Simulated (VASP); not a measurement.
# CdSe (Cadmoselite): the relaxed cell at several levels, part 3 of 3

Aim: relax CdSe (Cadmoselite) at several levels and hold each cell against experiment. LASPH is on for some levels and off for others; the table marks which. The start is a cell from a database of measured crystal structures.

VASP 6.6.1, plane waves and PAW; the level of theory is named at each step.

So far. Step 4 (Relaxation with r2SCAN): It ends at 29.02 Å³/atom, +3.3 % from the start, with -0.03 GPa left. The conventional cell has a = 4.349 and c = 7.088 Å. Step 5 (Relaxation with PBE + D3(BJ)): It ends at 28.73 Å³/atom, +2.2 % from the start, with 0.02 GPa left. The conventional cell has a = 4.330 and c = 7.078 Å. Against plain PBE, the dispersion term moves a by -1.4 % and c by -1.3 %.

The database entry behind the starting cell differs from later determinations by our own check (inner coordinate of an old entry), so it need not match the best structure at ambient conditions.

### Step 6. Relaxation with r2SCAN + rVV10

This step: r2SCAN with rVV10; plane waves and PAW (Cd, Se) (VASP 6.6.1).

LUSE_VDW switches on a nonlocal correlation term for dispersion.

Contents of INCAR:

```
SYSTEM = CdSe
PREC = Accurate
ENCUT = 520
EDIFF = 1E-06
NELM = 100
ISMEAR = -1
SIGMA = 0.05
LREAL = .FALSE.
ALGO = Normal
METAGGA = R2SCAN
LUSE_VDW = .TRUE.
IVDW_NL = 2
BPARAM = 11.95
CPARAM = 0.0093
LASPH = .TRUE.
NBANDS = 24
LORBIT = 11
LWAVE = .FALSE.
LCHARG = .FALSE.
KPAR = 4
IBRION = 2
NSW = 60
ISIF = 3
EDIFFG = -0.01
```

Contents of POSCAR:

```
CdSe
1.0
    4.3000000000      0.0000000000      0.0000000000
   -2.1500000000      3.7239092363      0.0000000000
    0.0000000000      0.0000000000      7.0200000000
Cd Se
2 2
Direct
    0.3333333333      0.6666666667      0.0000000000
    0.6666666667      0.3333333333      0.5000000000
    0.3333333333      0.6666666667      0.3850000000
    0.6666666667      0.3333333333      0.8850000000
```

Contents of KPOINTS:

```
Automatic mesh
0
Gamma
6 6 3
0 0 0
```

The projector-augmented-wave data sets are Cd and Se (PBE family, release 64).

The run is started by

```bash
mpirun -np 4 vasp_std
```

The program printed:

```text
[banner, memory and clock lines left out]
running    4 mpi-ranks, on    1 nodes
[...]
|                                                                             |
|               ----> ADVICE to this user running VASP <----                  |
|                                                                             |
|     You have switched on vdW-DFT.                                           |
|     This routine was written and supplied by Jiri Klimes. We recommend      |
|     that you carefully read and cite the following publications:            |
|       J. Klimes, D.R. Bowler, A. Michelides                                 |
|          J. Phys.: Cond Matt. 22 022201 (2010)                              |
|       J. Klimes, D.R. Bowler, A. Michelides                                 |
|          Phys. Rev. B. 83, 195131 (2011)                                    |
|     and references therein.                                                 |
|                                                                             |

[...]
Total rVV10 correction in eV:      1.1737497    44.2282164
Total rVV10 correction in eV:      1.1737497    44.2282164
DAV:  14    -0.706133028419E+02   -0.80484E-06   -0.94915E-07   568   0.853E-03
Total rVV10 correction in eV:      1.1737425    44.2282164
Total rVV10 correction in eV:      1.1737425    44.2282164
Total rVV10 correction in eV:      1.1737425    44.2282164
Total rVV10 correction in eV:      1.1737425    44.2282164
Total rVV10 correction in eV:      1.1737479    44.2282164
Total rVV10 correction in eV:      1.1737479    44.2282164
Total rVV10 correction in eV:      1.1737479    44.2282164
Total rVV10 correction in eV:      1.1737479    44.2282164
   1 F= -.70613303E+02 E0= -.70613303E+02  d E =-.706133E+02
[... from here on, the cycles between the ionic steps are left out ...]
   2 F= -.70634426E+02 E0= -.70634426E+02  d E =-.211234E-01
   3 F= -.70635581E+02 E0= -.70635581E+02  d E =-.222785E-01
   4 F= -.70637202E+02 E0= -.70637201E+02  d E =-.162055E-02
   5 F= -.70637286E+02 E0= -.70637285E+02  d E =-.170449E-02
   6 F= -.70638306E+02 E0= -.70638306E+02  d E =-.102058E-02
   7 F= -.70639806E+02 E0= -.70639806E+02  d E =-.252024E-02
   8 F= -.70639830E+02 E0= -.70639829E+02  d E =-.254413E-02
[...]
reached required accuracy - stopping structural energy minimisation
```

Run time: 5.8 min. Hardware: 4 MPI ranks of Intel Xeon 6975P-C (Granite Rapids), shared host; peak memory 1.8 GiB; 23 min of CPU time.

OUTCAR, selected parts (step 6):

```text
  Total        0.0384325      0.0384325      0.0212371      0.0000000     -0.0000000      0.0000000
  in kB        0.5384176      0.5384176      0.2975206      0.0000000     -0.0000000      0.0000000
  external PRESSURE =       0.4581186 kB  Pullay stress =       0.0000000 kB

 POSITION                                       TOTAL-FORCE (eV/Angst)
 -----------------------------------------------------------------------------------
     -0.00000      2.49696      0.03294        -0.000000     -0.000000      0.003111
      2.16243      1.24848      3.56302        -0.000000     -0.000000      0.003111
     -0.00000      2.49696      2.68523         0.000000      0.000000     -0.003111
      2.16243      1.24848      6.21531         0.000000      0.000000     -0.003111
 -----------------------------------------------------------------------------------
    total drift:                               -0.000000      0.000000      0.001067

  FREE ENERGIE OF THE ION-ELECTRON SYSTEM (eV)
  ---------------------------------------------------
  free  energy   TOTEN  =       -70.6398299314 eV

  energy  without entropy=      -70.6398290507  energy(sigma->0) =      -70.63982949

[... 2 parts as in an earlier step ...]

[... 2 further parts left out ...]
[key lines of the parts left out:]
E-fermi :   1.0624
```

It ends at 28.59 Å³/atom, +1.7 % from the start, with 0.05 GPa left. The conventional cell has a = 4.325 and c = 7.060 Å. Against plain r2SCAN, the dispersion term moves a by -0.5 % and c by -0.4 %.

### Step 7. Relaxation with SCAN

This step: SCAN; plane waves and PAW (Cd, Se) (VASP 6.6.1).

SCAN adds the kinetic-energy density; it is numerically more delicate than r2SCAN.

INCAR, as its differences from that of step 6:

```diff
@@ -9,7 +9,3 @@
 ALGO = Normal
-METAGGA = R2SCAN
-LUSE_VDW = .TRUE.
-IVDW_NL = 2
-BPARAM = 11.95
-CPARAM = 0.0093
+METAGGA = SCAN
 LASPH = .TRUE.
```

POSCAR is that of step 6.

KPOINTS is that of step 6.

The run is started by

```bash
mpirun -np 4 vasp_std
```

The program printed:

```text
[... set-up lines as in an earlier step ...]
 entering main loop
       N       E                     dE             d eps       ncg     rms          rms(c)
DAV:   1     0.144916295435E+03    0.14492E+03   -0.17591E+04   672   0.138E+03
DAV:   2    -0.101188826574E+03   -0.24611E+03   -0.23822E+03   744   0.332E+02
DAV:   3    -0.113690781500E+03   -0.12502E+02   -0.12451E+02   856   0.771E+01
DAV:   4    -0.113778436834E+03   -0.87655E-01   -0.87645E-01   688   0.630E+00
[...]
DAV:  15    -0.103723663917E+03   -0.26276E-05   -0.32894E-07   416   0.564E-03    0.105E-03
DAV:  16    -0.103723665274E+03   -0.13573E-05   -0.67682E-08   368   0.158E-03    0.256E-04
DAV:  17    -0.103723665798E+03   -0.52400E-06   -0.41541E-09   384   0.458E-04
   1 F= -.10372367E+03 E0= -.10372367E+03  d E =-.103724E+03
[... from here on, the cycles between the ionic steps are left out ...]
   2 F= -.10374761E+03 E0= -.10374761E+03  d E =-.239441E-01
   3 F= -.10374868E+03 E0= -.10374868E+03  d E =-.250118E-01
   4 F= -.10374866E+03 E0= -.10374866E+03  d E =-.249939E-01
   5 F= -.10375082E+03 E0= -.10375082E+03  d E =-.216291E-02
   6 F= -.10375093E+03 E0= -.10375093E+03  d E =-.227320E-02
   7 F= -.10375223E+03 E0= -.10375223E+03  d E =-.129523E-02
   8 F= -.10375358E+03 E0= -.10375358E+03  d E =-.264989E-02
   9 F= -.10375366E+03 E0= -.10375366E+03  d E =-.273137E-02
  10 F= -.10375389E+03 E0= -.10375389E+03  d E =-.223180E-03
  11 F= -.10375392E+03 E0= -.10375392E+03  d E =-.252005E-03
  12 F= -.10375389E+03 E0= -.10375389E+03  d E =-.225615E-03
[...]
reached required accuracy - stopping structural energy minimisation
```

Run time: 2.8 min. Hardware: 4 MPI ranks; peak memory 1 GiB; 11 min of CPU time.

OUTCAR, selected parts (step 7):

```text
  Total        0.0004098      0.0004098     -0.0342007      0.0000000     -0.0000000     -0.0000000
  in kB        0.0057166      0.0057166     -0.4770961      0.0000000     -0.0000000     -0.0000000
  external PRESSURE =      -0.1552210 kB  Pullay stress =       0.0000000 kB

 POSITION                                       TOTAL-FORCE (eV/Angst)
 -----------------------------------------------------------------------------------
     -0.00000      2.49881      0.03564         0.000000      0.000000      0.005042
      2.16403      1.24940      3.57554         0.000000      0.000000      0.005042
     -0.00000      2.49881      2.69009        -0.000000     -0.000000     -0.005042
      2.16403      1.24940      6.22999        -0.000000     -0.000000     -0.005042
 -----------------------------------------------------------------------------------
    total drift:                               -0.000002     -0.000004      0.040106

  FREE ENERGIE OF THE ION-ELECTRON SYSTEM (eV)
  ---------------------------------------------------
  free  energy   TOTEN  =      -103.7538898567 eV

  energy  without entropy=     -103.7538880572  energy(sigma->0) =     -103.75388896

[... 2 parts as in an earlier step ...]

[... 2 further parts left out ...]
[key lines of the parts left out:]
E-fermi :   0.9827
```

It ends at 28.71 Å³/atom, +2.2 % from the start, with -0.02 GPa left. The conventional cell has a = 4.328 and c = 7.080 Å.

### Step 8. Relaxation with AM05

This step: AM05; plane waves and PAW (Cd, Se) (VASP 6.6.1).

AM05 is built from the electron gas and the surface model, and does well on lattice constants.

INCAR, as its differences from that of step 7:

```diff
@@ -9,4 +9,3 @@
 ALGO = Normal
-METAGGA = SCAN
-LASPH = .TRUE.
+GGA = AM
 NBANDS = 24
```

POSCAR is that of step 7.

KPOINTS is that of step 7.

The run is started by

```bash
mpirun -np 4 vasp_std
```

The program printed:

```text
[banner, memory and clock lines left out]
running    4 mpi-ranks, on    1 nodes
[...]
[... a notice as in an earlier step ...]

 LDA part: xc-table for (Slater+PW92), standard interpolation
 POSCAR, INCAR and KPOINTS ok, starting setup
[...]
entering main loop
       N       E                     dE             d eps       ncg     rms          rms(c)
DAV:   1     0.237995522534E+03    0.23800E+03   -0.17315E+04   672   0.135E+03
DAV:   2    -0.241272030935E+00   -0.23824E+03   -0.23112E+03   752   0.325E+02
DAV:   3    -0.120415351061E+02   -0.11800E+02   -0.11760E+02   856   0.739E+01
DAV:   4    -0.121296420788E+02   -0.88107E-01   -0.88095E-01   720   0.614E+00
[...]
DAV:  12    -0.113614843562E+02    0.15594E-04   -0.85233E-05   880   0.103E-01    0.101E-02
DAV:  13    -0.113614901087E+02   -0.57525E-05   -0.20067E-05   712   0.286E-02    0.798E-03
DAV:  14    -0.113614897409E+02    0.36774E-06   -0.18357E-06   696   0.885E-03
   1 F= -.11361490E+02 E0= -.11361475E+02  d E =-.113615E+02
[... from here on, the cycles between the ionic steps are left out ...]
   2 F= -.11381781E+02 E0= -.11381753E+02  d E =-.202915E-01
   3 F= -.11382049E+02 E0= -.11382023E+02  d E =-.205596E-01
   4 F= -.11383761E+02 E0= -.11383737E+02  d E =-.171160E-02
   5 F= -.11384006E+02 E0= -.11383983E+02  d E =-.195678E-02
   6 F= -.11385093E+02 E0= -.11385069E+02  d E =-.108640E-02
   7 F= -.11386257E+02 E0= -.11386232E+02  d E =-.225117E-02
   8 F= -.11386258E+02 E0= -.11386232E+02  d E =-.225201E-02
   9 F= -.11386298E+02 E0= -.11386272E+02  d E =-.401241E-04
 trial-energy change:   -0.000040  1 .order   -0.000040   -0.000132    0.000052
 step:   1.1566(harm=  1.1566)  dis= 0.00141  next Energy=   -11.386305 (dE=-0.472E-04)
 reached required accuracy - stopping structural energy minimisation
```

Elapsed: 39 s, on 4 MPI ranks; peak memory 0.96 GiB; 2.6 min of CPU time.

Parts of OUTCAR (step 8):

```text
  Total       -0.0162394     -0.0162394      0.0125865      0.0000000      0.0000000      0.0000000
  in kB       -0.2271065     -0.2271065      0.1760215      0.0000000      0.0000000      0.0000000
  external PRESSURE =      -0.0927305 kB  Pullay stress =       0.0000000 kB

 POSITION                                       TOTAL-FORCE (eV/Angst)
 -----------------------------------------------------------------------------------
     -0.00000      2.49904      0.03293         0.000000      0.000000     -0.005347
      2.16424      1.24952      3.56330        -0.000000      0.000000     -0.005347
     -0.00000      2.49904      2.68546         0.000000     -0.000000      0.005347
      2.16424      1.24952      6.21583        -0.000000     -0.000000      0.005347
 -----------------------------------------------------------------------------------
    total drift:                               -0.000000     -0.000000     -0.000349

  FREE ENERGIE OF THE ION-ELECTRON SYSTEM (eV)
  ---------------------------------------------------
  free  energy   TOTEN  =       -11.3862982612 eV

  energy  without entropy=      -11.3862459001  energy(sigma->0) =      -11.38627208

[... 2 parts as in an earlier step ...]

[... 2 further parts left out ...]
[key lines of the parts left out:]
E-fermi :   1.0769
```

It ends at 28.64 Å³/atom, +1.9 % from the start, with -0.01 GPa left. The conventional cell has a = 4.328 and c = 7.061 Å.

### Step 9. Relaxation with optB86b-vdW

This step: optB86b-vdW; plane waves and PAW (Cd, Se) (VASP 6.6.1).

optB86b-vdW pairs nonlocal correlation with a less repulsive exchange of B86b form.

INCAR, as its differences from that of step 8:

```diff
@@ -9,3 +9,8 @@
 ALGO = Normal
-GGA = AM
+GGA = MK
+AGGAC = 0
+LUSE_VDW = .TRUE.
+PARAM1 = 0.1234
+PARAM2 = 1
+LASPH = .TRUE.
 NBANDS = 24
```

POSCAR is that of step 8.

KPOINTS is that of step 8.

The run is started by

```bash
mpirun -np 4 vasp_std
```

The program printed:

```text
[banner, memory and clock lines left out]
running    4 mpi-ranks, on    1 nodes
[...]
[... a notice as in an earlier step ...]

 [... a notice as in an earlier step ...]

 LDA part: xc-table for (Slater+PW92), standard interpolation
 POSCAR, INCAR and KPOINTS ok, starting setup
[...]
entering main loop
       N       E                     dE             d eps       ncg     rms          rms(c)
DAV:   1     0.247786691471E+03    0.24779E+03   -0.17329E+04   672   0.135E+03
DAV:   2     0.968794547669E+01   -0.23810E+03   -0.23105E+03   760   0.325E+02
DAV:   3    -0.198641556254E+01   -0.11674E+02   -0.11635E+02   856   0.735E+01
DAV:   4    -0.207255703756E+01   -0.86141E-01   -0.86132E-01   728   0.610E+00
[...]
DAV:  11    -0.131130038423E+01   -0.55231E-04   -0.15842E-04   736   0.877E-02    0.207E-02
DAV:  12    -0.131128864048E+01    0.11744E-04   -0.71976E-05   816   0.879E-02    0.779E-03
DAV:  13    -0.131128922529E+01   -0.58481E-06   -0.87542E-06   752   0.238E-02
   1 F= -.13112892E+01 E0= -.13112582E+01  d E =-.131129E+01
[... from here on, the cycles between the ionic steps are left out ...]
   2 F= -.13465569E+01 E0= -.13464640E+01  d E =-.352676E-01
   3 F= -.13492416E+01 E0= -.13491675E+01  d E =-.379524E-01
   4 F= -.13508919E+01 E0= -.13508211E+01  d E =-.165034E-02
   5 F= -.13512921E+01 E0= -.13512238E+01  d E =-.205051E-02
   6 F= -.13526019E+01 E0= -.13525316E+01  d E =-.130978E-02
   7 F= -.13541101E+01 E0= -.13540303E+01  d E =-.281797E-02
   8 F= -.13541109E+01 E0= -.13540314E+01  d E =-.281880E-02
   9 F= -.13541097E+01 E0= -.13540331E+01  d E =0.119001E-05
  10 F= -.13541375E+01 E0= -.13540596E+01  d E =-.266129E-04
[...]
reached required accuracy - stopping structural energy minimisation
```

Elapsed: 5.5 min, on 4 MPI ranks; peak memory 2.1 GiB.

From OUTCAR (step 9):

```text
  Total        0.0053639      0.0053639      0.0039078      0.0000000     -0.0000000      0.0000000
  in kB        0.0738550      0.0738550      0.0538058      0.0000000     -0.0000000      0.0000000
  external PRESSURE =       0.0671719 kB  Pullay stress =       0.0000000 kB

 POSITION                                       TOTAL-FORCE (eV/Angst)
 -----------------------------------------------------------------------------------
     -0.00000      2.50964      0.03549        -0.000000      0.000000      0.000485
      2.17341      1.25482      3.59106         0.000000      0.000000      0.000485
     -0.00000      2.50964      2.70229         0.000000     -0.000000     -0.000485
      2.17341      1.25482      6.25786         0.000000     -0.000000     -0.000485
 -----------------------------------------------------------------------------------
    total drift:                               -0.000000     -0.000000     -0.000231

  FREE ENERGIE OF THE ION-ELECTRON SYSTEM (eV)
  ---------------------------------------------------
  free  energy   TOTEN  =        -1.3541375091 eV

  energy  without entropy=       -1.3539816500  energy(sigma->0) =       -1.35405958

[... 2 parts as in an earlier step ...]

[... 2 further parts left out ...]
[key lines of the parts left out:]
E-fermi :   0.8569
```

It ends at 29.09 Å³/atom, +3.5 % from the start, with 0.01 GPa left. The conventional cell has a = 4.347 and c = 7.111 Å.

### Step 10. The cells as a table

This step: relaxed cells at several levels; plane waves and PAW (VASP 6.6.1).

This step runs nothing: it gathers the runs above.

Lengths are those of the conventional cell; cost is the wall time of each run, as given at its step, times its ranks, without the set-up around it; LASPH differs between rows, which moves results and costs too. Results by level, by row:

```tsv
level	volume (Å³/atom)	change from the start (%)	a (Å)	c (Å)	cost (core minutes)	LASPH
LDA	27.39	-2.5	4.261	6.966	2	off
PBE	29.92	6.5	4.391	7.169	2.2	off
r2SCAN	29.02	3.3	4.349	7.088	6.13	on
PBE + D3(BJ)	28.73	2.2	4.33	7.078	1.67	off
r2SCAN + rVV10	28.59	1.7	4.325	7.06	23.4	on
SCAN	28.71	2.2	4.328	7.08	11.1	on
AM05	28.64	1.9	4.328	7.061	2.6	off
optB86b-vdW	29.09	3.5	4.347	7.111	21.9	on
```

### Step 11. Results

| Item | Value |
| --- | --- |
| volume, LDA | 27.39 Å³/atom |
| volume, PBE | 29.92 Å³/atom |
| volume, r2SCAN | 29.02 Å³/atom |
| volume, PBE + D3(BJ) | 28.73 Å³/atom |
| volume, r2SCAN + rVV10 | 28.59 Å³/atom |
| volume, SCAN | 28.71 Å³/atom |
| volume, AM05 | 28.64 Å³/atom |
| volume, optB86b-vdW | 29.09 Å³/atom |

**Reading.** For CdSe (Cadmoselite) the levels give volumes between 27.39 Å³/atom (LDA) and 29.92 Å³/atom (PBE), a spread of 9.3 %, while the cost of the finished runs spans a factor of 14. Within 1 % of experiment on every length: LDA, PBE + D3(BJ), r2SCAN + rVV10, SCAN and AM05. The nearest, r2SCAN + rVV10, took 14 times the core time of PBE + D3(BJ) and lowers the largest miss from 0.95 to 0.70 %. Thermal and zero-point expansion, often some tenths of a per cent in length, bear on this order: with the measured lengths lowered by an assumed 0.4 % the nearest becomes LDA. The costs hold the number of ionic steps as well as the price of the functional. The closing table has room for seven levels; optB86b-vdW stands in the table of levels alone. Adding D3(BJ) to PBE changes the volume by -4.0 % (a by -1.4 % and c by -1.3 %). Adding rVV10 to r2SCAN changes the volume by -1.5 % (a by -0.5 % and c by -0.4 %). Within 0.02 Å all end in space group P6_3mc; the runs can't lower the symmetry of the start. LASPH is on for some levels and off for others, so differences between them are not the functional's alone. Each is a single relaxation on the plane waves of the start cell, so larger changes of volume carry a basis-set error that was not tested here.

Calculation against experiment:

| quantity | measured | LDA | PBE | r2SCAN | PBE + D3(BJ) | r2SCAN + rVV10 | SCAN | AM05 |
| --- | --- | --- | --- | --- | --- | --- | --- | --- |
| lattice constant a (Å) | 4.2996 | 4.261 (-0.9 %) | 4.391 (+2.1 %) | 4.349 (+1.1 %) | 4.330 (+0.7 %) | 4.325 (+0.6 %) | 4.328 (+0.7 %) | 4.328 (+0.7 %) |
| lattice constant c (Å) | 7.0113 | 6.966 (-0.6 %) | 7.169 (+2.2 %) | 7.088 (+1.1 %) | 7.078 (+1.0 %) | 7.060 (+0.7 %) | 7.080 (+1.0 %) | 7.061 (+0.7 %) |

Measured values from arxiv:1211.7126 (2012).

How well it matches: For the lattice constant a, of the levels listed nearest comes r2SCAN + rVV10 (+0.6 %, good agreement) and farthest PBE (+2.1 %, a clear miss). For the lattice constant c, of the levels listed nearest comes LDA (-0.6 %, good agreement) and farthest PBE (+2.2 %, a clear miss). The grades are ours: good and fair within 0.7 and 1.5 % for the lattice constant a and 0.8 and 2 % for the lattice constant c. Zero-point motion and thermal expansion are not in the computed lattice constants.

[Lines on the potential files, build, host, timing and source positions are cut from VASP's logs without a mark.]

[Logs are printed without paths, hosts, clocks, repeated set-up lines and the standing remarks that a program may print on its own settings, such as how far it seeks lower states.]

[Hosts, paths, dates, database ids (printed as entryN), source tags and the programs' standing remarks are cut or masked in the printed files.]

[A measured line is paired with the nearest computed mode of its activity, which favours agreement.]

[In band tables of VASP the shares of atoms and orbitals are scaled to a sum of 1 inside the atoms' spheres.]
